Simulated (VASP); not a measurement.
# LaTl (Pm-3m) in VASP: single point with r2SCAN

Aim: the single point of LaTl with r2SCAN.

Program: VASP 6.6.1. These are calculated values, not measurements. Logs are shortened: lines on timing, memory, paths and dates and some standing lists are left out, and cuts for length are marked.

## (1) The cell of the first run

The structure is cubic, space group Pm-3m (No. 221). Conventional cell: a = 3.936 Å, b = 3.936 Å, c = 3.936 Å, α = 90.00°, β = 90.00°, γ = 90.00°. Within 4.5 Å of La (site symmetry m-3m) lie 8 Tl at 3.41 Å and 6 La at 3.94 Å. Tl (site symmetry m-3m) has 8 La at 3.41 Å and 6 Tl at 3.94 Å within 4.5 Å.

## (2) Single point, r2SCAN

File POSCAR:

```
LaTl
1.0
    3.9360000000      0.0000000000      0.0000000000
    0.0000000000      3.9360000000      0.0000000000
    0.0000000000      0.0000000000      3.9360000000
La Tl
1 1
Direct
    0.0000000000      0.0000000000      0.0000000000
    0.5000000000      0.5000000000      0.5000000000
```

File INCAR.step1:

```
SYSTEM = LaTl
  PREC = Accurate
  ENCUT = 520
  ISMEAR = -1
  SIGMA = 0.1
  LREAL = .FALSE.
  LASPH = .TRUE.
  NELM = 100
  NBANDS = 19
  GGA = PE
  ALGO = Normal
  EDIFF = 1E-4
  LWAVE = .TRUE.
  LCHARG = .FALSE.
```

File INCAR.step2:

```
SYSTEM = LaTl
  PREC = Accurate
  ENCUT = 520
  EDIFF = 1E-6
  ISMEAR = -1
  SIGMA = 0.1
  LREAL = .FALSE.
  LASPH = .TRUE.
  NELM = 100
  ALGO = Normal
  ISIF = 2
  LWAVE = .FALSE.
  LCHARG = .FALSE.
  METAGGA = R2SCAN
  LMIXTAU = .TRUE.
  NBANDS = 19
  ISTART = 1
```

File KPOINTS:

```
regular mesh
0
G
  8 8 8
  0 0 0
```

Potentials or basis: VASP PAW PBE potentials, release 64 (La, Tl_d).

Run with:

```console
> cat potpaw_PBE.64/La/POTCAR potpaw_PBE.64/Tl_d/POTCAR > POTCAR
> cp INCAR.step1 INCAR
> mpirun -np 1 vasp_std > vasp.out
> cp INCAR.step2 INCAR
> mpirun -np 1 vasp_std > vasp.out
```

OUTCAR:

```text
SYSTEM = LaTl
   PREC = Accurate
   ENCUT = 520
   EDIFF = 1E-6
   ISMEAR = -1
   LREAL = .FALSE.
   LASPH = .TRUE.
   NELM = 100
   ISIF = 2
   METAGGA = R2SCAN
   ISTART = 1

 ion  position               nearest neighbor table
   1  0.000  0.000  0.000-   2 3.41   2 3.41   2 3.41   2 3.41   2 3.41   2 3.41   2 3.41   2 3.41

   2  0.500  0.500  0.500-   1 3.41   1 3.41   1 3.41   1 3.41   1 3.41   1 3.41   1 3.41   1 3.41

  LATTYP: Found a simple cubic cell.
 ALAT       =     3.9360000000

  Lattice vectors:

 A1 = (   3.9360000000,   0.0000000000,   0.0000000000)
 A2 = (   0.0000000000,   3.9360000000,   0.0000000000)
 A3 = (   0.0000000000,   0.0000000000,   3.9360000000)

Analysis of symmetry for initial positions (statically):
=====================================================================
 Subroutine PRICEL returns:
 Original cell was already a primitive cell.

 Routine SETGRP: Setting up the symmetry group for a
 simple cubic supercell.

 Subroutine GETGRP returns: Found 48 space group operations
 (whereof 48 operations were pure point group operations)
 out of a pool of 48 trial point group operations.

The static configuration has the point symmetry O_h .

Analysis of symmetry for dynamics (positions and initial velocities):
=====================================================================
 Subroutine PRICEL returns:
 Original cell was already a primitive cell.

 Routine SETGRP: Setting up the symmetry group for a
 simple cubic supercell.

 Subroutine GETGRP returns: Found 48 space group operations
 (whereof 48 operations were pure point group operations)
 out of a pool of 48 trial point group operations.

The dynamic configuration has the point symmetry O_h .

 Subroutine INISYM returns: Found 48 space group operations
 (whereof 48 operations are pure point group operations),
 and found     1 'primitive' translations

----------------------------------------------------------------------------------------

                                     Primitive cell

  volume of cell :      60.9769

  direct lattice vectors                    reciprocal lattice vectors
     3.936000000  0.000000000  0.000000000     0.254065041  0.000000000  0.000000000
     0.000000000  3.936000000  0.000000000     0.000000000  0.254065041  0.000000000
     0.000000000  0.000000000  3.936000000     0.000000000  0.000000000  0.254065041

  length of vectors
     3.936000000  3.936000000  3.936000000     0.254065041  0.254065041  0.254065041

  position of ions in fractional coordinates (direct lattice)
     0.000000000  0.000000000  0.000000000
     0.500000000  0.500000000  0.500000000

  ion indices of the primitive-cell ions
   primitive index   ion index
                 1           1
                 2           2

----------------------------------------------------------------------------------------

 KPOINTS: regular mesh

Automatic generation of k-mesh.
 Grid dimensions read from file:
 generate k-points for:    8    8    8

 Generating k-lattice:

  Cartesian coordinates                     Fractional coordinates (reciprocal lattice)
     0.031758130  0.000000000  0.000000000     0.125000000  0.000000000  0.000000000
     0.000000000  0.031758130  0.000000000     0.000000000  0.125000000  0.000000000
     0.000000000  0.000000000  0.031758130     0.000000000  0.000000000  0.125000000

  Length of vectors
     0.031758130  0.031758130  0.031758130

  Shift w.r.t. Gamma in fractional coordinates (k-lattice)
     0.000000000  0.000000000  0.000000000

 Subroutine IBZKPT returns following result:
 ===========================================

 Found     35 irreducible k-points:

 Following reciprocal coordinates:
            Coordinates               Weight
  0.000000  0.000000  0.000000      1.000000
  0.125000  0.000000  0.000000      6.000000
  0.250000  0.000000  0.000000      6.000000
  0.375000  0.000000  0.000000      6.000000
  0.500000  0.000000  0.000000      3.000000
  0.125000  0.125000  0.000000     12.000000
[... 16 lines left out ...]
  0.375000  0.375000  0.125000     24.000000
  0.500000  0.375000  0.125000     24.000000
 [... further k-points ...]
   k-points           NKPTS =     35   k-points in BZ     NKDIM =     35   number of bands    NBANDS=     19
   number of dos      NEDOS =    301   number of ions     NIONS =      2
   total plane-waves  NPLWV =  27000
   dimension x,y,z NGX =    30 NGY =   30 NGZ =   30
   dimension x,y,z NGXF=    60 NGYF=   60 NGZF=   60
   ions per type =               1   1
   NGX,Y,Z   is equivalent  to a cutoff of  12.67, 12.67, 12.67 a.u.
   NGXF,Y,Z  is equivalent  to a cutoff of  25.34, 25.34, 25.34 a.u.
 SYSTEM =  LaTl
   PREC   = accura    normal or accurate (medium, high low for compatibility)
   ISTART =      1    job   : 0-new  1-cont  2-samecut
   ICHARG =      0    charge: 1-file 2-atom 10-const
   ISPIN  =      1    spin polarized calculation?
   LNONCOLLINEAR =      F non collinear calculations
   LSORBIT =      F    spin-orbit coupling
   LASPH  =      T    aspherical Exc in radial PAW
   ENCUT  =  520.0 eV  38.22 Ry    6.18 a.u.   7.32  7.32  7.32*2*pi/ulx,y,z
   NELM   =    100;   NELMIN=  2; NELMDL=  0     # of ELM steps
   EDIFF  = 0.1E-05   stopping-criterion for ELM
   LREAL  =      F    real-space projection
   EDIFFG = 0.1E-04   stopping-criterion for IOM
   NSW    =      0    number of steps for IOM
   IBRION =     -1    ionic relax: 0-MD 1-quasi-New 2-CG
   NFREE  =      0    steps in history (QN), initial steepest desc. (CG)
   ISIF   =      2    stress and relaxation
   ISYM   =      2    0-nonsym 1-usesym 2-fastsym
   POTIM  = 0.5000    time-step for ionic-motion
   TEBEG  =    0.0;   TEEND  =   0.0 temperature during run
   PSTRESS=    0.0 pullay stress
   NELECT =      24.0000    total number of electrons
   NUPDOWN=      -1.0000    fix difference up-down
   EMIN   =  10.00;   EMAX   =-10.00  energy-range for DOS
   EFERMI =   0.00;   METHOD = LEGACY
   ISMEAR =    -1;   SIGMA  =   0.10  broadening in eV -4-tet -1-fermi 0-gaus
   EFERMI_NEDOS =   21; number of points for ismear=-14 and -15
   IALGO  =     38    algorithm
   IMIX   =      4    mixing-type and parameters
     AMIX     =   0.40;   BMIX     =  1.00
     AMIX_MAG =   1.60;   BMIX_MAG =  1.00
  volume/ion in A,a.u.               =      30.49       205.75
  Fermi-wavevector in a.u.,A,eV,Ry     =   1.199748  2.267196 19.584172  1.439396
  Thomas-Fermi vector in A             =   2.335603
   LORBIT       =      0    0 simple, 1 ext, 2 COOP (PROOUT), +10 PAW based schemes
   METAGGA = R2SCAN    functional components
   LHFCALC =     F    Hartree Fock is set to
   AEXX    =    0.0000 exact exchange contribution
   IVDW    =     0    specifies the selected vdW correction
   LEPSILON=     F    determine dielectric tensor
   LRPA    =     F    only Hartree local field effects (RPA)
 non-spin polarized calculation
  energy-cutoff  :      520.00
  volume of cell :       60.98
 maximum number of plane-waves:      1667
 NGX is ok and might be reduce to    30
   NGX = 15   NGY = 15   NGZ = 15

 number of electron      23.9999998 magnetization

 Free energy of the ion-electron system (eV)
  ---------------------------------------------------
  ext. energy  EPLUGINS =         0.00000000
  ---------------------------------------------------
  free energy    TOTEN  =       -84.01635043 eV

  energy without entropy =      -83.97103339  energy(sigma->0) =      -83.99369191

 E-fermi :   8.2390     XC(G=0): -10.8988

 val. band max:        8.2344530258   @ k =   0.3750   0.1250   0.0000
 cond. band min:       8.2481561016   @ k =   0.2500   0.2500   0.2500
 fundamental gap:      0.0137030757
 Fermi energy:         8.2390222511

 k-point     1 :       0.0000    0.0000    0.0000
  band No.  band energies     occupation
      1     -26.0940      2.00000
      2      -9.1630      2.00000
      3      -9.1630      2.00000
      4      -9.1630      2.00000
      5      -3.7964      2.00000
      6      -3.7964      2.00000
[... 11 lines left out ...]
     18      10.1569      0.00000
     19      10.3804      0.00000

 k-point     2 :       0.1250    0.0000    0.0000
  band No.  band energies     occupation
      1     -26.0879      2.00000
      2      -9.2584      2.00000
      3      -9.1590      2.00000
      4      -9.1590      2.00000
      5      -3.7921      2.00000
      6      -3.7595      2.00000
[... 11 lines left out ...]
     18      10.1668      0.00000
     19      10.3789      0.00000

 k-point     3 :       0.2500    0.0000    0.0000
  band No.  band energies     occupation
      1     -26.0731      2.00000
      2      -9.4781      2.00000
      3      -9.1492      2.00000
      4      -9.1492      2.00000
      5      -3.7814      2.00000
      6      -3.6706      2.00000
[... 11 lines left out ...]
     18      10.1985      0.00000
     19      10.3756      0.00000

 k-point     4 :       0.3750    0.0000    0.0000
  band No.  band energies     occupation
      1     -26.0583      2.00000
      2      -9.6848      2.00000
      3      -9.1395      2.00000
      4      -9.1395      2.00000
      5      -3.7707      2.00000
      6      -3.6198      2.00000
[... 11 lines left out ...]
     18      10.2338      0.00000
     19      10.3723      0.00000

 k-point     5 :       0.5000    0.0000    0.0000
  band No.  band energies     occupation
      1     -26.0521      2.00000
      2      -9.7670      2.00000
      3      -9.1355      2.00000
      4      -9.1355      2.00000
      5      -3.7663      2.00000
      6      -3.6176      2.00000
[... 11 lines left out ...]
     18      10.2480      0.00000
     19      10.3710      0.00000
[... 334 lines left out ...]
      2      -9.6077      2.00000
      3      -9.3879      2.00000
      4      -9.1831      2.00000
      5      -3.7120      2.00000
      6      -3.6823      2.00000
[... 11 lines left out ...]
     18      10.3282      0.00000
     19      10.4094      0.00000

 k-point    22 :       0.5000    0.2500    0.1250
  band No.  band energies     occupation
      1     -26.0277      2.00000
      2      -9.6809      2.00000
      3      -9.3764      2.00000
      4      -9.1742      2.00000
      5      -3.7267      2.00000
      6      -3.6802      2.00000
[... 11 lines left out ...]
     18      10.3299      0.00000
     19      10.4574      0.00000

 k-point    23 :       0.3750    0.3750    0.1250
  band No.  band energies     occupation
      1     -26.0199      2.00000
      2      -9.5756      2.00000
      3      -9.5518      2.00000
      4      -9.1591      2.00000
      5      -3.7390      2.00000
      6      -3.6902      2.00000
[... 11 lines left out ...]
     18      10.3828      0.00000
     19      10.4488      0.00000

 k-point    24 :       0.5000    0.3750    0.1250
  band No.  band energies     occupation
      1     -26.0142      2.00000
      2      -9.6339      2.00000
      3      -9.5459      2.00000
      4      -9.1490      2.00000
      5      -3.7505      2.00000
      6      -3.6917      2.00000
[... 11 lines left out ...]
     18      10.3855      0.00000
     19      10.4636      0.00000

 [... further k-points ...]

------------------------ aborting loop because EDIFF is reached ----------------------------------------

  FORCE on cell =-STRESS in cart. coord.  units (eV):
  Direction    XX          YY          ZZ          XY          YZ          ZX
  --------------------------------------------------------------------------------------
  -------------------------------------------------------------------------------------
  Total        0.5993001      0.5993001      0.5993001     -0.0000000      0.0000000     -0.0000000
  in kB       15.7467042     15.7467042     15.7467042     -0.0000000      0.0000000     -0.0000000
  external PRESSURE =      15.7467042 kB  Pullay stress =       0.0000000 kB

 VOLUME and BASIS-vectors are now :
 -----------------------------------------------------------------------------
  energy-cutoff  :      520.00
  volume of cell :       60.98
      direct lattice vectors                 reciprocal lattice vectors
     3.936000000  0.000000000  0.000000000     0.254065041  0.000000000  0.000000000
     0.000000000  3.936000000  0.000000000     0.000000000  0.254065041  0.000000000
     0.000000000  0.000000000  3.936000000     0.000000000  0.000000000  0.254065041

 POSITION                                       TOTAL-FORCE (eV/Angst)
 -----------------------------------------------------------------------------------
      0.00000      0.00000      0.00000         0.000000      0.000000      0.000000
      1.96800      1.96800      1.96800         0.000000      0.000000      0.000000
 -----------------------------------------------------------------------------------
    total drift:                               -0.000000      0.000000      0.000000

  FREE ENERGIE OF THE ION-ELECTRON SYSTEM (eV)
  ---------------------------------------------------
  free  energy   TOTEN  =       -84.0163504262 eV

  energy  without entropy=      -83.9710333931  energy(sigma->0) =      -83.99369191
```

Run time: 2.7 min. Hardware: 1 thread of Intel Xeon Platinum 8375C at 2.90GHz (Ice Lake), shared host; peak memory 0.21 GiB.

Results:

```yaml
Free_energy: -84.0164 eV
Pressure: 1.6 GPa
Band_gap_on_the_k_mesh: zero (bands 12 and 13 overlap by 2.89 eV)
```

Levels at points of the mesh, in eV from the Fermi level:
| k point | band 10 | band 11 | band 12 | band 13 | band 14 | band 15 |
| --- | --- | --- | --- | --- | --- | --- |
| (0.00, 0.00, 0.00) | -8.54 | -0.30 | -0.30 | 1.56 | 1.56 | 1.56 |
| (0.50, 0.00, 0.00) | -6.55 | -3.34 | -0.03 | 0.52 | 0.52 | 1.72 |
| (0.50, 0.50, 0.00) | -6.75 | -0.70 | -0.70 | 0.32 | 1.66 | 1.88 |
| (0.50, 0.50, 0.50) | -5.03 | -2.72 | -2.72 | -2.72 | 1.95 | 1.95 |

Caveat: the PAW data sets were made with another functional, which shifts forces and pressure a little; spin-orbit coupling is left out, which moves the levels of the heavy elements.
